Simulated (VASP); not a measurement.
# LaZn: single point with PBEsol+D3(BJ)

The system is LaZn.

```
CELL_PARAMETERS angstrom
3.62613 0.00000 0.00000
0.00000 3.62613 0.00000
0.00000 0.00000 3.62613
ATOMIC_POSITIONS crystal
La 0.50000 0.50000 0.50000
Zn 0.00000 0.00000 0.00000
```

```yaml
Program: VASP 6.6.1
Task: single point
Functional: PBEsol
Dispersion: D3(BJ)
Potentials_or_basis: VASP PAW PBE potentials, release 64 (La, Zn)
Cutoff: 500 eV
k_mesh: 8 × 8 × 8
Occupations: fermi-dirac, width 0.1 eV
Spin: non-collinear spin, zero start, spin-orbit coupling
Starting_moments: "[[0.0, 0.0, 0.0], [0.0, 0.0, 0.0]] μB"
```

| Property | Result |
| --- | --- |
| Pressure | 0.0 GPa |
| Net moment | 0.00 μB per cell |
| Valence electrons inside the program's atomic spheres | La 8.65; Zn 10.81 |
| Dispersion energy per atom | -0.471 eV |

Moments on the atoms (μB; x, y, z):
```
La  0.00 0.00 0.00
Zn  0.00 0.00 0.00
```

Run time: 3.8 min on 1 thread of Intel(R) Xeon(R) Processor (Emerald Rapids) (shared host), peak memory 0.31 GiB.

Caveat: the PAW data sets were made with another functional, which shifts forces and pressure a little.
